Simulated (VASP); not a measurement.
## CdSe (Cadmoselite): the relaxed cell at several levels

Aim: relax CdSe (Cadmoselite) at several levels and hold each cell against experiment. The levels: PBE, LDA, r2SCAN and PBE + D3(BJ). LASPH is on for some levels and off for others; the table marks which. The start is a cell from a database of measured crystal structures.

Method: PBE; plane waves and PAW (Cd, Se), in the first sound run; inputs show where later runs differ, in VASP 6.6.1.

**What experiment says.**

For CdSe, wurtzite (bulk CdSe powder, reprocessed earlier synchrotron data), “PDFgetX3: A rapid and highly automatable program for processing powder diffraction data into total scattering pair distribution functions” (2012, arxiv:1211.7126) gives, by X-ray total scattering PDF refinement: lattice constant a (hexagonal a, PDFgetX3 refinement) 4.2996 Å [bulk sample; PDF refinement value without reported uncertainty; measurement temperature …]; lattice constant c (hexagonal c, PDFgetX3 refinement) 7.0113 Å [bulk sample; PDF refinement value without reported uncertainty; measurement temperature …].

The database entry behind the starting cell has ideal inner coordinates that were not refined, so it need not match the best structure at ambient conditions.

### Step 1. Starting point

Before any relaxation, the start is as follows. The structure is hexagonal, space group P6_3mc (No. 186). The conventional cell has a = 4.299 Å, b = 4.299 Å, c = 7.015 Å, α = 90.00°, β = 90.00°, γ = 120.00°. Nearest to Cd lie 4 Se at 2.63 Å. Nearest to Se lie 4 Cd at 2.63 Å. Farther neighbours and most contacts between anions are not listed.

### Step 2. Relaxation with PBE

Properties are meant for the cell that this level of theory prefers, so cell and atoms are relaxed first (ISIF = 3) until forces and stress are small; EDIFFG sets the threshold. PBE, the usual starting point, adds the gradient of the density.

INCAR reads:

```
SYSTEM = CdSe
PREC = Accurate
ENCUT = 520
EDIFF = 1E-06
NELM = 100
ISMEAR = -1
SIGMA = 0.05
LREAL = .FALSE.
ALGO = Normal
GGA = PE
NBANDS = 24
LORBIT = 11
LWAVE = .FALSE.
LCHARG = .FALSE.
KPAR = 2
IBRION = 2
NSW = 60
ISIF = 3
EDIFFG = -0.01
```

POSCAR reads:

```
CdSe
1.0
    4.2985000000      0.0000000000      0.0000000000
   -2.1492500000      3.7226101982      0.0000000000
    0.0000000000      0.0000000000      7.0152000000
Cd Se
2 2
Direct
    0.6666666667      0.3333333333      0.0000000000
    0.3333333333      0.6666666667      0.5000000000
    0.6666666667      0.3333333333      0.3750000000
    0.3333333333      0.6666666667      0.8750000000
```

KPOINTS reads:

```
Automatic mesh
0
Gamma
6 6 3
0 0 0
```

Potentials, in the order of the species: Cd and Se (PBE family, release 64).

Command:

```bash
mpirun -np 2 vasp_std
```

The program printed:

```text
[banner, memory and clock lines left out]
running    2 mpi-ranks, on    1 nodes
 distrk:  each k-point on    1 cores,    2 groups
 distr:  one band on    1 cores,    1 groups

 POSCAR found type information on POSCAR CdSe
 POSCAR found :  2 types and       4 ions
 LDA part: xc-table for (Slater+PW92), standard interpolation
 POSCAR, INCAR and KPOINTS ok, starting setup
 FFT: planning ... GRIDC
 FFT: planning ... GRID_SOFT
 FFT: planning ... GRID
 WAVECAR not read
 entering main loop
       N       E                     dE             d eps       ncg     rms          rms(c)
DAV:   1     0.245477578678E+03    0.24548E+03   -0.17257E+04   672   0.135E+03
DAV:   2     0.110643608935E+01   -0.24437E+03   -0.23796E+03   776   0.330E+02
DAV:   3    -0.115721366780E+02   -0.12679E+02   -0.12640E+02   816   0.760E+01
DAV:   4    -0.116677782418E+02   -0.95642E-01   -0.95621E-01   768   0.650E+00
DAV:   5    -0.116685067049E+02   -0.72846E-03   -0.72840E-03   824   0.513E-01    0.886E+00
DAV:   6    -0.109492735624E+02    0.71923E+00   -0.14602E+00   824   0.119E+01    0.695E+00
DAV:   7    -0.109161490492E+02    0.33125E-01   -0.59412E-01   784   0.405E+00    0.259E+00
DAV:   8    -0.109139225898E+02    0.22265E-02   -0.64672E-02   712   0.267E+00    0.385E-01
DAV:   9    -0.109139393894E+02   -0.16800E-04   -0.85549E-03   816   0.112E+00    0.117E-01
DAV:  10    -0.109140785597E+02   -0.13917E-03   -0.96031E-04   728   0.351E-01    0.738E-02
DAV:  11    -0.109141693550E+02   -0.90795E-04   -0.20641E-04   728   0.889E-02    0.215E-02
DAV:  12    -0.109141638617E+02    0.54933E-05   -0.60925E-05   872   0.847E-02    0.978E-03
DAV:  13    -0.109141651622E+02   -0.13005E-05   -0.13183E-05   704   0.353E-02    0.448E-03
DAV:  14    -0.109141653645E+02   -0.20231E-06   -0.86696E-07   536   0.484E-03
   1 F= -.10914165E+02 E0= -.10914151E+02  d E =-.109142E+02
 curvature:   0.00 expect dE= 0.000E+00 dE for cont linesearch  0.000E+00
 trial: gam= 0.00000 g(F)=  0.788E-04 g(S)=  0.196E+00 ort = 0.000E+00 (trialstep = 0.100E+01)
 search vector abs. value=  0.197E+00
 bond charge predicted
       N       E                     dE             d eps       ncg     rms          rms(c)
DAV:   1    -0.131667647320E+02   -0.22526E+01   -0.49846E+01   720   0.730E+01    0.136E+01
DAV:   2    -0.112659607579E+02    0.19008E+01   -0.46232E+00   704   0.262E+01    0.461E+00
DAV:   3    -0.110408058748E+02    0.22515E+00   -0.46351E-01   776   0.581E+00    0.421E+00
DAV:   4    -0.109845171568E+02    0.56289E-01   -0.78479E-02   680   0.176E+00    0.111E+00
DAV:   5    -0.109810009094E+02    0.35162E-02   -0.97847E-03   848   0.847E-01    0.145E-01
DAV:   6    -0.109812083809E+02   -0.20747E-03   -0.11589E-03   728   0.263E-01    0.853E-02
DAV:   7    -0.109812690479E+02   -0.60667E-04   -0.77522E-05   784   0.602E-02    0.216E-02
DAV:   8    -0.109812703158E+02   -0.12679E-05   -0.15800E-05   784   0.467E-02    0.388E-03
DAV:   9    -0.109812724537E+02   -0.21379E-05   -0.33852E-06   624   0.979E-03    0.217E-03
DAV:  10    -0.109812728657E+02   -0.41197E-06   -0.20200E-07   560   0.327E-03
   2 F= -.10981273E+02 E0= -.10981196E+02  d E =-.671075E-01
 trial-energy change:   -0.067108  1 .order   -0.072162   -0.196559    0.052235
 step:   0.7684(harm=  0.7900)  dis= 0.00075  next Energy=   -10.987386 (dE=-0.732E-01)
 bond charge predicted
       N       E                     dE             d eps       ncg     rms          rms(c)
DAV:   1    -0.111091471441E+02   -0.12787E+00   -0.26249E+00   728   0.159E+01    0.250E+00
DAV:   2    -0.109996193095E+02    0.10953E+00   -0.29867E-01   728   0.639E+00    0.799E-01
DAV:   3    -0.109887104371E+02    0.10909E-01   -0.30674E-02   728   0.136E+00    0.704E-01
DAV:   4    -0.109873130957E+02    0.13973E-02   -0.24648E-03   696   0.332E-01    0.109E-01
DAV:   5    -0.109871653802E+02    0.14772E-03   -0.77641E-04   848   0.305E-01    0.573E-02
DAV:   6    -0.109871821585E+02   -0.16778E-04   -0.88458E-05   720   0.790E-02    0.164E-02
DAV:   7    -0.109871815675E+02    0.59101E-06   -0.11155E-06   640   0.732E-03
   3 F= -.10987182E+02 E0= -.10987129E+02  d E =-.730162E-01
 curvature:  -0.39 expect dE=-0.531E-05 dE for cont linesearch -0.709E-06
 trial: gam= 0.00311 g(F)=  0.115E-04 g(S)=  0.212E-05 ort =-0.597E-03 (trialstep = 0.954E+00)
 search vector abs. value=  0.118E-04
 reached required accuracy - stopping structural energy minimisation
```

Wall time 19 s (2 MPI ranks of Intel Xeon 6975P-C (Granite Rapids), shared host); peak memory 0.46 GiB; 37 s of CPU time.

The logs omit lines about the potential files and the build; timing stands in the text.

OUTCAR, selected parts (step 2):

```text
ion  position               nearest neighbor table
   1  0.667  0.333  0.000-   3 2.63   4 2.63   4 2.63   4 2.63
   2  0.333  0.667  0.500-   4 2.63   3 2.63   3 2.63   3 2.63
   3  0.667  0.333  0.375-   1 2.63   2 2.63   2 2.63   2 2.63
   4  0.333  0.667  0.875-   2 2.63   1 2.63   1 2.63   1 2.63

  LATTYP: Found a hexagonal cell.
 ALAT       =     4.2985000000
 C/A-ratio  =     1.6320111667

 Subroutine GETGRP returns: Found 12 space group operations
 (whereof  6 operations were pure point group operations)

The static configuration has the point symmetry C_3v.
 The point group associated with its full space group is C_6v.

 Found     14 irreducible k-points:

   k-points           NKPTS =     14   k-points in BZ     NKDIM =     14   number of bands    NBANDS=     24

   dimension x,y,z NGX =    32 NGY =   32 NGZ =   54
   dimension x,y,z NGXF=    64 NGYF=   64 NGZF=  108

   ENCUT  =  520.0 eV  38.22 Ry    6.18 a.u.   7.99  7.99 13.04*2*pi/ulx,y,z

   NELECT =      36.0000    total number of electrons

 k-points in reciprocal lattice and weights: Automatic mesh
   0.00000000  0.00000000  0.00000000       0.009
   0.16666667  0.00000000  0.00000000       0.056
   0.33333333 -0.00000000  0.00000000       0.056
   0.50000000 -0.00000000  0.00000000       0.028
   0.16666667  0.16666667  0.00000000       0.056
   0.33333333  0.16666667  0.00000000       0.111
   0.33333333  0.33333333  0.00000000       0.019
   0.00000000  0.00000000  0.33333333       0.019
   0.16666667  0.00000000  0.33333333       0.111
[...]
0.33333333  0.16666667  0.33333333       0.222
   0.33333333  0.33333333  0.33333333       0.037

 average (electrostatic) potential at core
       1 -40.3499       2 -40.3499       3 -56.7901       4 -56.7901

 E-fermi :   0.7689

 k-point     1 :       0.0000    0.0000    0.0000
  band No.  band energies     occupation
    ...
     14      -0.1994      2.00000
     15      -0.1994      2.00000
     16       0.4330      1.99758
     17       0.4814      1.99365
     18       0.4814      1.99365
     19       1.0056      0.01744
     20       2.6242      0.00000
     21       6.3322      0.00000
     22       6.3322      0.00000
     23       6.5902      0.00000
    ...

 k-point     2 :       0.1667    0.0000    0.0000
  band No.  band energies     occupation
    ...
     14      -1.1617      2.00000
     15      -0.8703      2.00000
     16      -0.4840      2.00000
     17       0.2506      1.99994
     18       0.3099      1.99979
     19       2.3126      0.00000
     20       3.5311      0.00000
     21       5.7220      0.00000
     22       6.6660      0.00000
     23       6.6685      0.00000
    ...

 k-point     3 :       0.3333   -0.0000    0.0000
  band No.  band energies     occupation
    ...
     14      -2.3695      2.00000
     15      -1.9329      2.00000
     16      -0.9639      2.00000
     17      -0.2795      2.00000
     18      -0.0292      2.00000
     19       3.3047      0.00000
     20       3.9024      0.00000
     21       5.5074      0.00000
     22       6.1960      0.00000
     23       6.9336      0.00000
    ...

  Total       -0.0059481     -0.0059481     -0.0102639      0.0000000      0.0000000      0.0000000
  in kB       -0.0796266     -0.0796266     -0.1374024      0.0000000      0.0000000      0.0000000
  external PRESSURE =      -0.0988852 kB  Pullay stress =       0.0000000 kB

  energy-cutoff  :      520.00
  volume of cell :      119.68
      direct lattice vectors                 reciprocal lattice vectors
     4.389438582  0.000000000  0.000000000     0.227819568  0.131531689 -0.000000000
    -2.194719291  3.801365321 -0.000000000    -0.000000000  0.263063377  0.000000000
     0.000000000 -0.000000000  7.172664355    -0.000000000  0.000000000  0.139418206

 POSITION                                       TOTAL-FORCE (eV/Angst)
 -----------------------------------------------------------------------------------
      2.19472      1.26712      7.17189        -0.000000      0.000000     -0.007708
     -0.00000      2.53424      3.58556        -0.000000      0.000000     -0.007708
      2.19472      1.26712      2.69052         0.000000     -0.000000      0.007708
     -0.00000      2.53424      6.27685         0.000000     -0.000000      0.007708
 -----------------------------------------------------------------------------------
    total drift:                               -0.000000     -0.000000     -0.000428

  FREE ENERGIE OF THE ION-ELECTRON SYSTEM (eV)
  ---------------------------------------------------
  free  energy   TOTEN  =       -10.9871815675 eV

  energy  without entropy=      -10.9870756328  energy(sigma->0) =      -10.98712860

 reached required accuracy - stopping structural energy minimisation

 total charge
# of ion       s       p       d       tot
------------------------------------------
    1        0.434   0.281   9.555  10.270
    2        0.434   0.281   9.555  10.270
    3        1.445   2.368   0.018   3.832
    4        1.445   2.368   0.018   3.832
--------------------------------------------------
tot          3.759   5.299  19.145  28.203

[... 3 further parts left out ...]
```

CONTCAR:

```
CdSe
   1.00000000000000
     4.3894385824563757    0.0000000000000000    0.0000000000000000
    -2.1947192912281879    3.8013653207934359   -0.0000000000000000
     0.0000000000000000   -0.0000000000000000    7.1726643550999647
  Cd              Se
     2     2
Direct
     0.6666666667000030    0.3333333332999970    0.9998923082973472
     0.3333333332999970    0.6666666667000030    0.4998923082973472
     0.6666666667000030    0.3333333332999970    0.3751076917026528
     0.3333333332999970    0.6666666667000030    0.8751076917026528
```

The gap is read on the k-mesh alone, so it is an upper bound where the band edges lie off the mesh. The run keeps the 12 symmetry operations of its start, so it cannot find a distortion of lower symmetry.

The steps of the relaxation:

```tsv
step	energy less that of the first step (eV)	largest force (eV/Å)	pressure (GPa)	volume (Å³)
1	0.0000	0.0202	3.32	112.25
2	-0.0671	0.0052	-0.81	121.98
3	-0.0730	0.0077	-0.01	119.68
```

```tsv
conventional cell, symmetrised	before	after	change
a (Å)	4.299	4.389	+2.1 %
b (Å)	4.299	4.389	+2.1 %
c (Å)	7.015	7.173	+2.2 %
volume (Å³/atom)	28.06	29.92	+6.6 %
```

The relaxed structure:

```xyz
4
Lattice="4.3894 0.0000 0.0000 -2.1947 3.8014 0.0000 0.0000 0.0000 7.1727" Properties=species:S:1:pos:R:3 pbc="T T T"
Cd    2.1947    1.2671   -0.0008
Cd    0.0000    2.5342    3.5856
Se    2.1947    1.2671    2.6905
Se    0.0000    2.5342    6.2769
```

A gap read on the k-mesh alone can miss the band edges.

This step gave:

```
electrons                       : 36
bands                           : 24
irreducible k-points            : 14
symmetry operations             : 12
free energy (TOTEN)             : -10.99 eV
energy at zero smearing         : -10.99 eV
Fermi energy                    : 0.7689 eV
pressure                        : -0.009889 GPa
metallic                        : no
valence top at k                : 0, 0, 0
conduction bottom at k          : 0, 0, 0
least direct gap at k           : 0, 0, 0
SCF cycles over all ionic steps : 31
gap on the k-mesh               : 0.5242 eV
least direct gap on the k-mesh  : 0.5242 eV
```

It ends with a largest force of 0.008 eV/Å and a pressure of -0.01 GPa. The volume lies +6.6 % from that of the database's start. The conventional cell has a = 4.389 and c = 7.173 Å.

(Continued in part 2 of 3.)

[Lines on the potential files, build, host, timing and source positions are cut from VASP's logs without a mark.]

[Logs are printed without paths, hosts, clocks, repeated set-up lines and the standing remarks that a program may print on its own settings, such as how far it seeks lower states.]

[Hosts, paths, dates, database ids (printed as entryN), source tags and the programs' standing remarks are cut or masked in the printed files.]

[A measured line is paired with the nearest computed mode of its activity, which favours agreement.]

[In band tables of VASP the shares of atoms and orbitals are scaled to a sum of 1 inside the atoms' spheres.]
